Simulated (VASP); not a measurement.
Write the native input for VASP 6.6.1 that does the following.

* Task: single point
* Functional: LDA
* Potentials or basis: VASP PAW LDA potentials, release 64 (Zn, Cd, O)
* Cutoff: 520 eV
* k mesh: 5 × 5 × 3
* Occupations: methfessel-paxton, width 0.1 eV
* Spin: no spin polarisation
* Dipole correction: no
* Further INCAR settings: ALGO = Normal; EDIFF = 1e-07; NBANDS = 26

The structure of ZnCdO2 lies in POSCAR:

```
ZnCdO2
1.0
    3.4464310000      0.0000000000      0.0000000000
   -1.7232160000      2.9846970000      0.0000000000
    0.0000000000      0.0000000000      5.7052660000
Zn Cd O
1 1 2
Direct
    0.0000000000      0.0000000000      0.9969370000
    0.6666666667      0.3333333333      0.4904410000
    0.6666666667      0.3333333333      0.0979910000
    0.0000000000      0.0000000000      0.6506320000
```

The cell comes from a database or a generator and needn't be the stable form of this composition.

The input as run:

INCAR

```
SYSTEM = ZnCdO2
PREC = Accurate
ENCUT = 520
EDIFF = 1E-7
ISMEAR = 1
SIGMA = 0.1
LREAL = .False.
LASPH = .True.
NELM = 60
ALGO = Normal
ISIF = 2
LWAVE = .False.
LCHARG = .False.
NBANDS = 26
```

KPOINTS

```
Automatic mesh
0
Gamma
  5 5 3
  0 0 0
```

Potentials or basis: VASP PAW LDA potentials, release 64 (Zn, Cd, O).

Command:

```bash
$ cat potpaw_LDA.64/Zn/POTCAR potpaw_LDA.64/Cd/POTCAR potpaw_LDA.64/O/POTCAR > POTCAR
$ mpirun -np 1 vasp_std > vasp.out
```

Results of the run:

```yaml
Pressure: -9.6 GPa
Largest_force: 0.167 eV/Å
Band_gap_on_the_k_mesh: none (metal or under the smearing width)
```

Caveat: the k mesh is coarse (spacing up to 0.42 Å⁻¹), so the values aren't converged.

Run time: 18 s on 1 thread of Intel(R) Xeon(R) Platinum 8559C (Emerald Rapids), with other jobs on the host, peak memory 0.16 GiB.
